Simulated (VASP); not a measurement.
# Si15PC15 (a cell with a defect) in VASP: electric field gradients with PBE

Aim: the electric field gradients of Si15PC15 (a cell with a defect) with PBE.

Program: VASP 6.6.1. These are calculated values, not measurements. Logs are shortened: lines on timing, memory, paths and dates and some standing lists are left out, and cuts for length are marked.

## (1) The cell of the first run

The cell holds a defect, 31 atoms: a = 7.586 Å, b = 7.586 Å, c = 7.586 Å, α = 109.47°, β = 109.47°, γ = 109.47°.

## (2) Electric field gradients, PBE, collinear spin

INCAR reads:

```
SYSTEM = Si15PC15
PREC = Accurate
ENCUT = 520
EDIFF = 1E-8
ISMEAR = -1
SIGMA = 0.01
LREAL = .False.
LASPH = .True.
NELM = 200
ALGO = Normal
ISIF = 2
LWAVE = .False.
LCHARG = .False.
ISPIN = 2
MAGMOM = 0.01 0 0 -0.01 0 0 0 0 0 0 0 0.01 0 0 0 0.05 0.03 0.03 -0.02 0.03 0.37 -0.34 -0.02 -0.02 0.37 0.03 0.01 0.03 0.03 0 0.01
LORBIT = 11
NUPDOWN = 1.0
GGA = PE
LEFG = .True.
NBANDS = 88
GGA_COMPAT = .False.
KPAR = 2
NCORE = 2
```

KPOINTS reads:

```
Automatic mesh
0
Gamma
  2 2 2
  0.5 0.5 0.5
```

POSCAR reads:

```
Si15PC15
1.0
   -4.3797049987      4.3797049987     -4.3797049987
    4.3797049987      4.3797049987      4.3797049987
    4.3797049987     -4.3797049987     -4.3797049987
Si P C
15 1 15
Direct
    0.0035158247      0.0040146332      0.7365238198
   -0.0045319538      0.2479420134      0.4945654844
   -0.0047571016      0.4958798780      0.2469333637
    0.0043632996      0.7385687751      0.0037874686
    0.2478809189     -0.0045290012      0.4952047922
    0.2475118987      0.4958824969     -0.0053339649
    0.2474961813      0.7468142119      0.7460452753
    0.4957871053     -0.0045331115      0.2473036906
    0.4951510222      0.2479445751     -0.0051047744
    0.4981108101      0.4981433884      0.7467517700
    0.4973806784      0.7464236607      0.4967987821
    0.7370866852      0.0040132684      0.0029430520
    0.7465442465      0.2477714825      0.7459682089
    0.7473265126      0.4981410794      0.4975280716
    0.7466256279      0.7468223107      0.2469241011
    0.0693234132      0.0709067901      0.0687666448
   -0.0048424303      0.2499858715      0.7436139533
   -0.0011069614      0.4980207962      0.4971069704
   -0.0047626952      0.7449573287      0.2492544935
    0.2495834288     -0.0046995919      0.7440770257
    0.2458636473      0.2455724305      0.5225159492
    0.2445637143      0.5216957930      0.2439842804
    0.2498231271      0.7449506275     -0.0053441262
    0.4977070639     -0.0014948937      0.4971312043
    0.5230859612      0.2455678951      0.2452837103
    0.4976806128      0.4980199139     -0.0016860730
    0.4993488345      0.7483909067      0.7476417905
    0.7446603899     -0.0046931196      0.2490085369
    0.7441904223      0.2499797687     -0.0054189983
    0.7487794985      0.5001786781      0.7481968639
    0.7482256359      0.7483897322      0.4987739093
```

Potentials or basis: VASP PAW PBE potentials, release 64 (Si, P, C).

Run with:

```bash
> cat potpaw_PBE.64/Si/POTCAR potpaw_PBE.64/P/POTCAR potpaw_PBE.64/C/POTCAR > POTCAR
> mpirun -np 4 vasp_std > vasp.out
```

OUTCAR:

```text
SYSTEM = Si15PC15
   PREC = Accurate
   ENCUT = 520
   EDIFF = 1E-8
   ISMEAR = -1
   LREAL = .False.
   LASPH = .True.
   NELM = 200
   ISIF = 2
   ISPIN = 2
   LORBIT = 11
   NUPDOWN = 1.0
   GGA = PE

 ion  position               nearest neighbor table
   1  0.004  0.004  0.737-  17 1.87  20 1.87  31 1.90  16 2.24   5 3.01   2 3.01  15 3.03   9 3.05
                             6 3.05  13 3.10   7 3.11  14 3.14  11 3.14
   2  0.995  0.248  0.495-  21 1.85  18 1.88  17 1.88  28 1.89   1 3.01  12 3.05   3 3.07  14 3.09
                             7 3.09   8 3.10   6 3.10  13 3.10  15 3.10  10 3.11   5 3.13
   3  0.995  0.496  0.247-  22 1.84  18 1.88  19 1.88  29 1.90   4 3.01  12 3.05   2 3.07  14 3.09
                             7 3.09  15 3.09   5 3.09   9 3.10  13 3.10  11 3.11   6 3.13
   4  0.004  0.739  0.004-  23 1.87  19 1.87  30 1.90  16 2.24   3 3.01   6 3.01  13 3.04   5 3.05
                             8 3.05  15 3.10   7 3.10  10 3.14  14 3.14
   5  0.248  0.995  0.495-  21 1.84  24 1.88  20 1.88  19 1.89   1 3.01   4 3.05   8 3.07  11 3.09
                            13 3.09   7 3.09   3 3.09   9 3.10  15 3.10  10 3.11   2 3.13
   6  0.248  0.496  0.995-  22 1.84  26 1.88  23 1.88  17 1.90   4 3.01   1 3.05   9 3.07  10 3.09
                            15 3.09   7 3.09   8 3.09   2 3.10  13 3.10  11 3.11   3 3.13
   7  0.247  0.747  0.746-  20 1.88  23 1.88  18 1.89  27 1.90  12 3.03   2 3.09   3 3.09  11 3.09
                            10 3.09   5 3.09   6 3.09  14 3.10   9 3.10   4 3.10   8 3.10   1 3.11
   8  0.496  0.995  0.247-  25 1.84  24 1.88  28 1.88  23 1.89  12 3.01   4 3.05   5 3.07  11 3.09
                            13 3.09  15 3.09   6 3.09   2 3.10   7 3.10  14 3.11   9 3.13
   9  0.495  0.248  0.995-  25 1.85  26 1.88  29 1.88  20 1.89  12 3.01   1 3.05   6 3.07  10 3.09
[... 15 lines left out ...]
  18  0.999  0.498  0.497-   2 1.88   3 1.88   7 1.89  14 1.91
  19  0.995  0.745  0.249-   4 1.87   3 1.88  15 1.88   5 1.89
  20  0.250  0.995  0.744-   1 1.87   5 1.88   7 1.88   9 1.89
  21  0.246  0.246  0.523-   5 1.84   2 1.85  10 1.85
  22  0.245  0.522  0.244-   6 1.84   3 1.84  11 1.86
  23  0.250  0.745  0.995-   4 1.87   6 1.88   7 1.88   8 1.89
  24  0.498  0.999  0.497-   5 1.88   8 1.88  13 1.89  11 1.91
  25  0.523  0.246  0.245-   8 1.84   9 1.85  14 1.85
  26  0.498  0.498  0.998-   9 1.88   6 1.88  15 1.89  10 1.91
  27  0.499  0.748  0.748-  11 1.89  10 1.89  12 1.90   7 1.90
  28  0.745  0.995  0.249-  12 1.87   8 1.88  15 1.88   2 1.89
  29  0.744  0.250  0.995-  12 1.87   9 1.88  13 1.89   3 1.90
  30  0.749  0.500  0.748-  14 1.89  10 1.89   4 1.90  13 1.90
  31  0.748  0.748  0.499-  14 1.89  11 1.89   1 1.90  15 1.90

  LATTYP: Found a body centered cubic cell.
 ALAT       =     8.7594099974

  Lattice vectors:

 A1 = (  -4.3797049987,   4.3797049987,  -4.3797049987)
 A2 = (   4.3797049987,   4.3797049987,   4.3797049987)
 A3 = (   4.3797049987,  -4.3797049987,  -4.3797049987)

Analysis of symmetry for initial positions (statically):
=====================================================================
 Subroutine PRICEL returns:
 Original cell was already a primitive cell.

 Routine SETGRP: Setting up the symmetry group for a
 body centered cubic supercell.

 Subroutine GETGRP returns: Found  1 space group operations
 (whereof  1 operations were pure point group operations)
 out of a pool of 48 trial point group operations.

The static configuration has the point symmetry C_1 .

Analysis of symmetry for dynamics (positions and initial velocities):
=====================================================================
 Subroutine PRICEL returns:
 Original cell was already a primitive cell.

 Routine SETGRP: Setting up the symmetry group for a
 body centered cubic supercell.

 Subroutine GETGRP returns: Found  1 space group operations
 (whereof  1 operations were pure point group operations)
 out of a pool of 48 trial point group operations.

The dynamic configuration has the point symmetry C_1 .

Analysis of structural, dynamic, and magnetic symmetry:
=====================================================================
 Subroutine PRICEL returns:
 Original cell was already a primitive cell.

 Routine SETGRP: Setting up the symmetry group for a
 body centered cubic supercell.

 Subroutine GETGRP returns: Found  1 space group operations
 (whereof  1 operations were pure point group operations)
 out of a pool of 48 trial point group operations.

The overall configuration has the point symmetry C_1 .

[... 187 lines left out ...]
 Fermi energy:         8.5326845145

 spin component 1

 k-point     1 :       0.2500    0.2500    0.2500
  band No.  band energies     occupation
      1      -6.5894      1.00000
      2      -6.5514      1.00000
      3      -6.4668      1.00000
      4      -6.0109      1.00000
      5      -3.9291      1.00000
      6      -3.9001      1.00000
[... 297 lines left out ...]
     73      12.9401      0.00000
     74      12.9706      0.00000
 Fermi energy:         8.4495694166

 spin component 2

 k-point     1 :       0.2500    0.2500    0.2500
  band No.  band energies     occupation
      1      -6.5579      1.00000
      2      -6.5185      1.00000
      3      -6.4457      1.00000
      4      -5.9537      1.00000
      5      -3.8942      1.00000
      6      -3.8917      1.00000
[... 297 lines left out ...]
     73      12.9546      0.00000
     74      13.0048      0.00000
 [bands above 74 left out]

------------------------ aborting loop because EDIFF is reached ----------------------------------------

  FORCE on cell =-STRESS in cart. coord.  units (eV):
  Direction    XX          YY          ZZ          XY          YZ          ZX
  --------------------------------------------------------------------------------------
  -------------------------------------------------------------------------------------
  Total        8.5377268      8.5393400      9.7374335     -5.1202883      4.9727372      4.9736441
  in kB       40.7059852     40.7136764     46.4259200    -24.4123972     23.7089065     23.7132302
  external PRESSURE =      42.6151938 kB  Pullay stress =       0.0000000 kB

 VOLUME and BASIS-vectors are now :
 -----------------------------------------------------------------------------
  energy-cutoff  :      520.00
  volume of cell :      336.04
      direct lattice vectors                 reciprocal lattice vectors
    -4.379704999  4.379704999 -4.379704999     0.000000000  0.114162940 -0.114162940
     4.379704999  4.379704999  4.379704999     0.114162940  0.114162940  0.000000000
     4.379704999 -4.379704999 -4.379704999     0.114162940  0.000000000 -0.114162940

 POSITION                                       TOTAL-FORCE (eV/Angst)
 -----------------------------------------------------------------------------------
      3.22794     -3.19278     -3.22357         0.043524     -0.099424     -0.007422
     -1.10789      3.27972     -5.43999         0.036778     -0.013869      0.082371
     -1.10557      5.44918     -3.26856         0.013033     -0.089755      0.006407
      3.23219      3.23724      3.19902         0.031841      0.031537      0.087130
      5.44307      3.27666      1.10537        -0.096399      0.021663     -0.013261
      5.44413     -1.10050     -3.26855        -0.090262      0.012406      0.006729
[... 23 lines left out ...]
      2.18808      2.19319     -4.36568         0.007238      0.006212     -0.035610
      2.18520      4.37025     -2.18376        -0.010398      0.033315      0.001117
 -----------------------------------------------------------------------------------
    total drift:                               -0.000066      0.000006      0.000095

  FREE ENERGIE OF THE ION-ELECTRON SYSTEM (eV)
  ---------------------------------------------------
  free  energy   TOTEN  =      -225.2297237516 eV

  energy  without entropy=     -225.2297237516  energy(sigma->0) =     -225.22972375

 Electric field gradients (V/A^2)
---------------------------------------------------------------------
 ion       V_xx      V_yy      V_zz      V_xy      V_xz      V_yz
---------------------------------------------------------------------
   1      -3.352     6.325    -2.973    -8.653   -13.184     8.404
   2       2.503     3.808    -6.311     0.534    -8.166     4.641
   3       2.407    -6.396     3.989     8.306    -1.338     4.967
   4      -3.284    -3.278     6.562    13.660     8.301     8.303
   5      -6.590     3.837     2.753    -4.865    -8.230    -0.945
   6      -6.395     2.410     3.986     8.306     4.964    -1.341
[... 23 lines left out ...]
  30       0.217     0.218    -0.435     3.492    -1.468    -1.468
  31      -0.208     0.206     0.001     1.465    -3.235    -1.451
---------------------------------------------------------------------

 Electric field gradients after diagonalization (V/A^2)
 (convention: |V_zz| > |V_xx| > |V_yy|)
----------------------------------------------------------------------
 ion       V_xx      V_yy      V_zz     asymmetry (V_yy - V_xx)/ V_zz
----------------------------------------------------------------------
   1     -16.352    -4.024    20.376       0.605
   2       8.385     3.936   -12.321       0.361
   3       8.105     4.750   -12.855       0.261
   4     -16.940    -3.424    20.365       0.664
   5       8.331     4.384   -12.715       0.310
   6       8.103     4.751   -12.854       0.261
[... 23 lines left out ...]
  30      -3.274    -1.296     4.570       0.433
  31      -3.341    -0.858     4.198       0.591
----------------------------------------------------------------------

           NMR quadrupolar parameters

 Cq : quadrupolar parameter    Cq=e*Q*V_zz/h
 eta: asymmetry parameters     (V_yy - V_xx)/ V_zz
 Q  : nuclear electric quadrupole moment in mb (millibarn)
----------------------------------------------------------------------
 ion       Cq(MHz)       eta       Q (mb)
----------------------------------------------------------------------
   1       0.049       0.605       1.000
   2      -0.030       0.361       1.000
   3      -0.031       0.261       1.000
   4       0.049       0.664       1.000
   5      -0.031       0.310       1.000
   6      -0.031       0.261       1.000
[... 23 lines left out ...]
  30       0.011       0.433       1.000
  31       0.010       0.591       1.000
----------------------------------------------------------------------

 total charge

# of ion       s       p       d       tot
------------------------------------------
    1        0.717   0.966   0.000   1.683
    2        0.710   0.981   0.000   1.690
    3        0.709   0.982   0.000   1.691
    4        0.717   0.964   0.000   1.681
    5        0.709   0.982   0.000   1.691
    6        0.709   0.982   0.000   1.691
[... 23 lines left out ...]
   30        0.837   1.688   0.000   2.525
   31        0.837   1.689   0.000   2.526
--------------------------------------------------
tot         24.379  41.290   0.000  65.669

 magnetization (x)

# of ion       s       p       d       tot
------------------------------------------
    1        0.004   0.018   0.000   0.022
    2       -0.002  -0.004   0.000  -0.006
    3        0.002   0.005   0.000   0.007
    4       -0.005  -0.021   0.000  -0.026
    5       -0.002  -0.006   0.000  -0.008
    6        0.002   0.005   0.000   0.007
[... 23 lines left out ...]
   30       -0.001  -0.003   0.000  -0.003
   31        0.001   0.009   0.000   0.010
--------------------------------------------------
tot          0.052   0.454   0.000   0.506
```

It took 2.4 min on 4 MPI ranks of Intel Xeon Platinum 8259CL at 2.50GHz (Skylake/Cascade Lake), shared host; peak memory 0.41 GiB.

What came out:

```yaml
Free_energy: -225.2297 eV
Pressure: 4.3 GPa
Largest_force: 0.226 eV/Å
Net_moment: 1.00 μB per cell
Site_moments: Si +0.02, -0.01, +0.01, -0.03, +0.00 (each value once); P +0.04; C +0.03, -0.02, +0.02, +0.32, -0.30, +0.01, -0.00 (each value once) μB
Largest_electric_field_gradient_by_atom: Si +20.4, -12.3, -12.9, -12.7, +5.1, -13.4, -13.1, +5.2 (each value once); P +34.9; C +1.3, -3.1, -1.3, +32.1, +31.7, -3.0, +4.2, +4.6 (each value once) V/Å²
Valence_electrons_inside_the_program's_atomic_spheres: Si 1.68, 1.69, 1.67 (each value once); P 2.56; C 2.55, 2.54, 2.47, 2.53, 2.52 (each value once)
```

Forces in eV/Å, atoms in the order of the input:
```
Si   0.044 -0.099 -0.007
Si   0.037 -0.014  0.082
Si   0.013 -0.090  0.006
Si   0.032  0.032  0.087
Si  -0.096  0.022 -0.013
Si  -0.090  0.012  0.007
Si  -0.075 -0.002 -0.008
Si   0.023 -0.097 -0.012
Si  -0.014  0.036  0.084
Si   0.067  0.053 -0.068
Si   0.072  0.071 -0.060
Si  -0.101  0.044 -0.007
Si  -0.008 -0.007  0.042
Si   0.052  0.067 -0.068
Si  -0.003 -0.076 -0.008
P    0.078  0.080 -0.056
C    0.032  0.031  0.001
C    0.010 -0.005  0.016
C    0.044  0.018 -0.021
C    0.026  0.026 -0.036
C   -0.166  0.092  0.086
C   -0.156 -0.156 -0.052
C    0.018  0.045 -0.022
C   -0.013 -0.012 -0.003
C    0.092 -0.166  0.086
C   -0.004  0.011  0.015
C    0.033 -0.011  0.000
C    0.027  0.025 -0.036
C    0.031  0.033  0.001
C    0.007  0.006 -0.036
C   -0.010  0.033  0.001
```

Electric field gradients, principal values (V/Å²):
```
 atom    least   middle  greatest (by size)
 1 Si   -4.024  -16.352              20.376
 2 Si    3.936    8.385             -12.321
 3 Si    4.750    8.105             -12.855
 4 Si   -3.424  -16.940              20.365
 5 Si    4.384    8.331             -12.715
 6 Si    4.751    8.103             -12.854
 7 Si   -1.542   -3.558               5.099
 8 Si    4.388    8.322             -12.709
 9 Si    3.947    8.375             -12.322
10 Si    3.593    9.783             -13.375
11 Si    3.211    9.859             -13.070
12 Si   -4.024  -16.360              20.384
13 Si   -2.223   -2.948               5.171
14 Si    3.589    9.786             -13.375
15 Si   -1.544   -3.551               5.095
 16 P  -16.949  -17.996              34.945
 17 C   -0.056   -1.247               1.302
 18 C    0.543    2.553              -3.096
 19 C    0.137    1.170              -1.307
 20 C   -0.058   -1.198               1.256
 21 C  -14.890  -17.192              32.082
 22 C  -14.740  -17.000              31.740
 23 C    0.140    1.169              -1.308
 24 C    0.151    2.827              -2.979
 25 C  -14.890  -17.192              32.082
 26 C    0.545    2.552              -3.097
 27 C   -0.857   -3.341               4.198
 28 C   -0.059   -1.199               1.258
 29 C   -0.054   -1.250               1.304
 30 C   -1.296   -3.274               4.570
 31 C   -0.858   -3.341               4.198
```

Caveat: the k points lie up to 0.51 Å⁻¹ apart; without QUAD_EFG the Cq values of the log hold for a quadrupole moment of 1 mb, not for the nuclei; the total moment is fixed, so each spin has its own Fermi level and the state may be an excited one.
